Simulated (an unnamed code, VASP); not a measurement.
**MgSiP2: VASP beside the unnamed code**

Wanted: the spread between two codes on one cell, functional and k mesh. The cell is taken from a series of runs on this material, whose earlier steps may have relaxed, scaled, displaced or heated it; both programs get it as it stands.

Method: plane waves, with VASP 6.6.1 beside it; HSE06, in the unnamed code.

## Step 1: Set-up

It takes space group I-42d (No. 122, tetragonal). The conventional cell has a = 5.721 Å, b = 5.721 Å, c = 10.095 Å, α = 90.00°, β = 90.00°, γ = 90.00°. Nearest to Mg lie 4 P at 2.54 Å. Nearest to Si lie 4 P at 2.25 Å. P has 2 Si at 2.25 Å and 2 Mg at 2.54 Å nearest. Farther neighbours are not listed.

## Step 2: unnamed code: single point, HSE06

The unnamed code runs on its PAW soft_1 files.

With cell and atoms fixed, the geometry can't cause a difference; cores, projectors, grids and the points listed under the comparison can.

input.yaml

```yaml
crystal:
  lattice:
    - [-2.8605, 2.8605, 5.0475]
    - [2.8605, -2.8605, 5.0475]
    - [2.8605, 2.8605, -5.0475]
  atoms:
    - { symbol: Mg, position: [0.5, 0.5, 0.0] }
    - { symbol: Mg, position: [0.25, 0.75, 0.5] }
    - { symbol: Si, position: [0.0, 0.0, 0.0] }
    - { symbol: Si, position: [0.75, 0.25, 0.5] }
    - { symbol: P, position: [0.375, 0.3328759086, 0.4578759086] }
    - { symbol: P, position: [0.6671240914, 0.125, 1.0421240914] }
    - { symbol: P, position: [0.875, 0.9171240914, 0.5421240914] }
    - { symbol: P, position: [0.0828759086, 0.625, -0.0421240914] }
kpoints:
  mp_grid: { grid: [4, 4, 4] }
  band_path:
    path:
      - [0.0, 0.0, 0.0]
      - [0.0, 0.0, 0.5]
      - [0.25, 0.25, 0.25]
      - [0.0, 0.5, 0.0]
      - [0.5, 0.5, -0.5]
      - [0.33029181, 0.66970819, -0.33029181]
      - [-0.33029181, 0.33029181, 0.33029181]
      - [-0.16058362, 0.16058362, 0.5]
    npoints: 1
hamiltonian:
  xc: hse06
  pseudopotentials: { kind: paw, paw: { folder: soft_1 } }
scf:
  occupations: { method: fixed }
  n_extra_bands: 6
output:
  eigenvalues: true
```

Run with:

```sh
$ dft run input.yaml --threads 24 --pin off --max-ram 110592MiB --backend cuda --events-out ev --progress --plain --runs-dir out --devices 1 --max-vram 157GiB
```

Numbers of over 12 decimals in the logs are rounded to 6 here.

What it wrote:

```text
scf.n_extra_bands = 6 over 24 filled bands (N_el = 48.0): the run solves 30 bands
GPUs: using 1 of 1 available (devices: 1).
Engine: dft, aarch64-unknown-linux-gnu
Pseudopotentials: kind: paw
Pseudopotential: Mg, paw, valence charge 10, recommended cutoff 420 eV (normal), soft_1/Mg.paw
Pseudopotential: Si, paw, valence charge 4, recommended cutoff 420 eV (normal), soft_1/Si.paw
Pseudopotential: P, paw, valence charge 5, recommended cutoff 420 eV (normal), soft_1/P.paw
Functional definition: HSE06
  parameter a = 0.25
  parameter omega = 0.11/bohr
  exchange = pbe_x - a*pbe_x_sr(omega) + a*exact_x_sr(omega)
  correlation = pbe_c
davidson cushion auto → on  (no smearing: the cushion is to keep the highest requested band from converging to the state above it; pin scf.eigensolver.cushion to override)
[...]
Crystal: 8 atoms, lattice volume = 165.204 Å³
Basis set: ecut = 420 eV, 3249 PW (Γ)
Bands: 30, of which v1, the nominal top of the filled ones, is band 24 counted from 1 (23 counted from 0)
Symmetry: 8 space group operations
Space group: I-42d (ITA 122), of the structure as read, at distance tolerance 5.5e-5 Å
k-points: 13 of 64 (time reversal used)
Non-local potential: Mg, projectors of the file, l = 0: 3, l = 1: 2, l = 2: 1
Non-local potential: Si, projectors of the file, l = 0: 2, l = 1: 2, l = 2: 1
Non-local potential: P, projectors of the file, l = 0: 2, l = 1: 2, l = 2: 1
PAW form: soft (Blöchl's): semilocal exchange-correlation on the pseudo side does not see the compensation charge
PAW frozen core: Mg, regenerated for the run's functional, and the local potential with it (the file was generated under x = pbe(κ = 0.804, μ = 0.219515), c = pbe(β = 0.066725))
PAW frozen core: Si, regenerated for the run's functional, and the local potential with it (the file was generated under x = pbe(κ = 0.804, μ = 0.219515), c = pbe(β = 0.066725))
PAW frozen core: P, regenerated for the run's functional, and the local potential with it (the file was generated under x = pbe(κ = 0.804, μ = 0.219515), c = pbe(β = 0.066725))
PAW one-centre angular grid: Mg, 110 points (default); XC on 96 Gauss nodes
PAW one-centre angular grid: Si, 110 points (default); XC on 64 Gauss nodes
PAW one-centre angular grid: P, 110 points (default); XC on 64 Gauss nodes
Initial density: superposition of atomic densities (chi_scale 0.1, normalization cell, long waves kept (reshape's long-wave potential 0.02 eV rms))
Initial wavefunctions: pseudopotential atomic-orbital guess
[...]
Functional: x = pbe(κ = 0.804, μ = 0.219515), c = pbe(β = 0.066725), warm-up for x = pbe(κ = 0.804, μ = 0.219515) + 0.25 (exact − pbe) at short range (hse, ω = 0.207870 Å⁻¹), c = pbe(β = 0.066725); HSE06 as pw.x's `hse` composes it (authors' and Libxc's form: `xc: wpbeh`)
SCF iter   1: F=—  HF=-8146.190636 eV  |F-HF|=—  |Δ(HF+E_count)|=         —  Δρ=4.43e-2  dr2=3.66e0  ethr=1.00e-1  ⟨swp⟩=5.4  Hψ=1336  notcnv=0
preconditioner: auto → none  [insulator: Δε(μ)=1.671 eV  Ē_g=8.374 eV  n_scr=34 (ndim 8)  ℏωp=16.3 eV  f_vac=0.000]
SCF iter   2: F=—  HF=-8145.494144 eV  |F-HF|=—  |Δ(HF+E_count)|=   6.96e-1  Δρ=1.85e-2  dr2=4.96e-1  ethr=7.63e-3  ⟨swp⟩=4.7  Hψ=1134  notcnv=0  defer=7
[...]
SCF iter   5: F=-8145.444981 eV  HF=-8145.444912 eV  |F-HF|=6.87e-5  |Δ(HF+E_count)|=   7.81e-5  Δρ=3.43e-4  dr2=1.50e-4  ethr=9.19e-6  ⟨swp⟩=3.2  Hψ=1037  notcnv=0  defer=1
SCF 1 stopped early in 5 iterations: F = -8145.444981 eV  dr2 = 1.50e-4
  greatest PAW one-centre occupation: 1.000 electrons in one spin orbital (limit 2), on the Mg atom at site 1 (counted from 0), in its partial waves of l = 0
[...]
Exchange kernel: α = 0.2500, screened, ω = 0.2079 Å⁻¹, Wigner–Seitz truncation, v(0) = 1046.6700 eV·Å³, q-mesh 4×4×4, nearest image of the exchange supercell L = 22.88 Å, pair-density grid 24×24×24, without the augmentation charges, whose exchange is taken in its separable form by FFT convolution over the k-point mesh (sized by the pseudopotential files, 36×36×36 at the most), smooth part of the exact exchange by density-matrix convolution in up to 3.53 GiB of GPU memory as planned if the GPU has room (build and FFT work areas not counted)
Frozen-core exchange: fock
SCF iter   1: F=—  HF=-8149.253917 eV  |F-HF|=—  |Δ(HF+E_count)|=         —  Δρ=3.85e-3  dr2=2.34e-2  ethr=3.13e-6  ⟨swp⟩=7.8  Hψ=2159  notcnv=0
preconditioner: auto → none  [insulator: Δε(μ)=1.890 eV  Ē_g=9.440 eV  n_scr=34 (ndim 8)  ℏωp=16.3 eV  f_vac=0.000]
SCF iter   2: F=—  HF=-8149.243620 eV  |F-HF|=—  |Δ(HF+E_count)|=   1.03e-2  Δρ=8.43e-4  dr2=2.24e-3  ethr=3.13e-6  ⟨swp⟩=4.8  Hψ=1468  notcnv=0
[...]
SCF iter   6: F=-8149.256809 eV  HF=-8149.256809 eV  |F-HF|=2.75e-9  |Δ(HF+E_count)|=   6.77e-6  Δρ=6.51e-6  dr2=7.76e-7  ethr=6.84e-9  ⟨swp⟩=4.0  Hψ=1187  notcnv=0
SCF 2 stopped early in 6 iterations: F = -8149.256809 eV  dr2 = 7.76e-7
hybrid outer 1: dexx = +1.589e-2 eV, tail = 4.58e-5 eV
[...]
Exchange kernel: α = 0.2500, screened, ω = 0.2079 Å⁻¹, Wigner–Seitz truncation, v(0) = 1046.6700 eV·Å³, q-mesh 4×4×4, nearest image of the exchange supercell L = 22.88 Å, pair-density grid 24×24×24, without the augmentation charges, whose exchange is taken in its separable form by FFT convolution over the k-point mesh (sized by the pseudopotential files, 36×36×36 at the most), smooth part of the exact exchange by density-matrix convolution in up to 3.53 GiB of GPU memory as planned if the GPU has room (build and FFT work areas not counted)
Frozen-core exchange: fock
SCF iter   1: F=—  HF=-8149.256603 eV  |F-HF|=—  |Δ(HF+E_count)|=         —  Δρ=2.56e-5  dr2=1.01e-6  ethr=4.77e-7  ⟨swp⟩=2.3  Hψ=862  notcnv=0
[...]
iter 2 solved again at ethr=1.49e-10 eV; its pass at ethr=1.86e-9 eV (dr2=7.16e-8 eV) is discarded
SCF iter   2: F=—  HF=-8149.256603 eV  |F-HF|=—  |Δ(HF+E_count)|=   3.72e-7  Δρ=8.22e-6  dr2=1.18e-7  ethr=1.49e-10  ⟨swp⟩=2.1  Hψ=2259  notcnv=0
SCF iter   3: F=-8149.256603 eV  HF=-8149.256603 eV  |F-HF|=4.44e-9  |Δ(HF+E_count)|=   1.16e-8  Δρ=3.02e-6  dr2=8.70e-9  ethr=1.49e-10  ⟨swp⟩=2.6  Hψ=878  notcnv=0
SCF 3 converged in 3 iterations: F = -8149.256603 eV  dr2 = 8.70e-9
hybrid outer 2: dexx = +6.148e-7 eV, tail = 4.45e-8 eV, Δε = 1.59e-3 eV (about 8.57e-5 eV left of the loop's levels)
[...]
NSCF: frozen V_eff on 8 k-points
hybrid SCF converged: 2 outer / 9 inner (+5 warm-up), last move |dexx| = 6.15e-7 eV, tail = 4.45e-8 eV
Stability not checked: this state was not tested for a lower state beside it, because the functional holds exact exchange (a hybrid, or Hartree-Fock), whose exchange loop this test does not read (fock_operator; see scf.lower_state_search)
Free energy (F): -8149.256603 eV
Frozen-core exchange: fock
Harris-Foulkes:  -8149.256603 eV  (|F-HF|=4.44e-9)
Internal energy: -8149.256603 eV  (E = F + TS)
E sigma→0 (E₀):  -8149.256603 eV
Fermi energy:    4.955852 eV
--- Per-component energies (eV) ---
  E_band       = -786.968138
  E_kinetic    = 501.552698
  E_local      = -4089.609749  (includes V_loc(G=0)·N_el)
  E_nonlocal   = 559.043334
  E_hartree    = 1434.691284
  E_xc         = -373.447262
  E_vxc        = -334.148177  (∫ρ·V_xc dr)
  E_exx        = -146.749976  (= α·E_x^exact, valence–valence)
  E_paw        = -3799.293010  (= ΣΔE_a)
  E_vpaw       = 0.309058  (= ΣTr[D̂ρ^β])
  E_aug_tail   = -0.000225  (compensation charges beyond the density's cutoff)
  E_ewald      = -2234.953094
  E_core_change = -0.490603  (= ΣΔE_core)
  E_smearing   = -0.000000  (= −TS)
  E_closure    = -0.000000  (closes the sum)
  Σ components = -8149.256603   (vs F -8149.256603, Δ=0.00e0)
--- Band table (eV; the first three rows and the last of 13) ---
  k-point 0: bands = [... 20 lower, 3.0172, 4.6104, 4.6104, 4.9559, 6.8888, 8.0891, 8.8429, 9.7301, ... 2 higher]
  k-point 1: bands = [... 20 lower, 3.3213, 3.8558, 4.0415, 4.4107, 7.7555, 8.9801, 9.6578, 9.7604, ... 2 higher]
  k-point 2: bands = [... 20 lower, 3.9517, 3.9517, 4.5084, 4.5084, 8.0969, 8.0969, 9.1814, 9.1814, ... 2 higher]
  k-point 12: bands = [... 20 lower, 2.9018, 2.9018, 4.2641, 4.2641, 7.5922, 7.5922, 7.6949, 7.6949, ... 2 higher]
```

It took 5.1 s on 1 × NVIDIA GB200 with 24 threads of Arm Neoverse V2, shared host; peak memory 1.3 GiB.

Reading the cycles: dr2 is the Hartree energy of the density residual (eV), the measure of convergence; HF is the Harris–Foulkes estimate of the energy, which meets the free energy F at convergence.

## Step 3: VASP: single point, HSE06

The same cell, functional and mesh now go to VASP, with its own data sets.

Lines of VASP's logs that name or quote its potential files are left out.

The run reads the wave functions of an earlier VASP run, which isn't shown here.

INCAR

```
SYSTEM = MgSiP2
PREC = Accurate
ENCUT = 400
EDIFF = 1E-06
NELM = 100
ISMEAR = 0
SIGMA = 0.01
LREAL = .FALSE.
ALGO = Normal
LHFCALC = .TRUE.
AEXX = 0.25
GGA = PE
HFSCREEN = 0.208
LASPH = .TRUE.
NBANDS = 24
PRECFOCK = Fast
LORBIT = 11
LWAVE = .FALSE.
LCHARG = .FALSE.
KPAR = 8
ISIF = 2
```

POSCAR

```
MgSiP2
1.0
   -2.8605000000      2.8605000000      5.0475000000
    2.8605000000     -2.8605000000      5.0475000000
    2.8605000000      2.8605000000     -5.0475000000
Mg Si P
2 2 4
Direct
    0.5000000000      0.5000000000      0.0000000000
    0.2500000000      0.7500000000      0.5000000000
    0.0000000000      0.0000000000      0.0000000000
    0.7500000000      0.2500000000      0.5000000000
    0.3750000000      0.3328759086      0.4578759086
    0.6671240914      0.1250000000      0.0421240914
    0.8750000000      0.9171240914      0.5421240914
    0.0828759086      0.6250000000      0.9578759086
```

KPOINTS

```
Automatic mesh
0
Gamma
4 4 4
0 0 0
```

The projector-augmented-wave data sets are Mg, Si and P (PBE family, release 64).

Run with:

```sh
$ mpirun -np 8 vasp_std
```

What it wrote:

```text
[banner, memory and clock lines left out]
running    8 mpi-ranks, on    1 nodes
 distrk:  each k-point on    1 cores,    8 groups
 distr:  one band on    1 cores,    1 groups

 POSCAR found type information on POSCAR MgSiP
 POSCAR found :  3 types and       8 ions
|                                                                             |
|           W    W    AA    RRRRR   N    N  II  N    N   GGGG   !!!           |
|           W    W   A  A   R    R  NN   N  II  NN   N  G    G  !!!           |
|           W    W  A    A  R    R  N N  N  II  N N  N  G       !!!           |
|           W WW W  AAAAAA  RRRRR   N  N N  II  N  N N  G  GGG   !            |
|           WW  WW  A    A  R   R   N   NN  II  N   NN  G    G                |
|           W    W  A    A  R    R  N    N  II  N    N   GGGG   !!!           |
|                                                                             |
|     For optimal performance we recommend to set                             |
|       NCORE = 2 up to number-of-cores-per-socket                            |
|     NCORE specifies how many cores store one orbital (NPAR=cpu/NCORE).      |
|     This setting can greatly improve the performance of VASP for DFT.       |
|     The default, NCORE=1 might be grossly inefficient on modern             |
|     multi-core architectures or massively parallel machines. Do your        |
|     Unfortunately you need to use the default for GW and RPA                |
|     calculations (for HF NCORE is supported but not extensively tested      |
|     yet).                                                                   |
|                                                                             |

 LDA part: xc-table for (Slater+PW92), standard interpolation
 found WAVECAR, reading the header
 POSCAR, INCAR and KPOINTS ok, starting setup
 FFT: planning ... GRIDC
 FFT: planning ... GRID_SOFT
 FFT: planning ... GRID
 reading WAVECAR
 the WAVECAR file was read successfully
 initial charge from wavefunction
 entering main loop
       N       E                     dE             d eps       ncg     rms          rms(c)
DAV:   1    -0.453264821337E+02   -0.45326E+02   -0.95929E-01   624   0.535E+00    0.437E+00
DAV:   2    -0.453365846058E+02   -0.10102E-01   -0.47564E-02   736   0.113E+00    0.287E+00
DAV:   3    -0.453350327701E+02    0.15518E-02   -0.33706E-03   744   0.296E-01    0.170E+00
DAV:   4    -0.453345687709E+02    0.46400E-03   -0.70248E-04   744   0.128E-01    0.987E-01
DAV:   5    -0.453343879647E+02    0.18081E-03   -0.71165E-05   736   0.458E-02    0.567E-01
DAV:   6    -0.453343171393E+02    0.70825E-04   -0.21992E-05   744   0.270E-02    0.323E-01
DAV:   7    -0.453342938948E+02    0.23244E-04   -0.11831E-05   728   0.181E-02    0.181E-01
DAV:   8    -0.453342866110E+02    0.72838E-05   -0.32043E-06   664   0.958E-03    0.102E-01
DAV:   9    -0.453342842208E+02    0.23902E-05   -0.10669E-06   448   0.588E-03    0.576E-02
DAV:  10    -0.453342835047E+02    0.71617E-06   -0.49951E-07   424   0.409E-03
   1 F= -.45334284E+02 E0= -.45334284E+02  d E =-.180140E-36
```

(Part 1 of 2 ends here.)

[Lines on the potential files, build, host, timing and source positions are cut from VASP's logs without a mark.]

[Logs are printed without paths, hosts, clocks, repeated set-up lines and the standing remarks that a program may print on its own settings, such as how far it seeks lower states.]

[Hosts, paths, dates, database ids (printed as entryN), source tags and the programs' standing remarks are cut or masked in the printed files.]

[VASP runs that did not converge can be left out without a line of their own.]
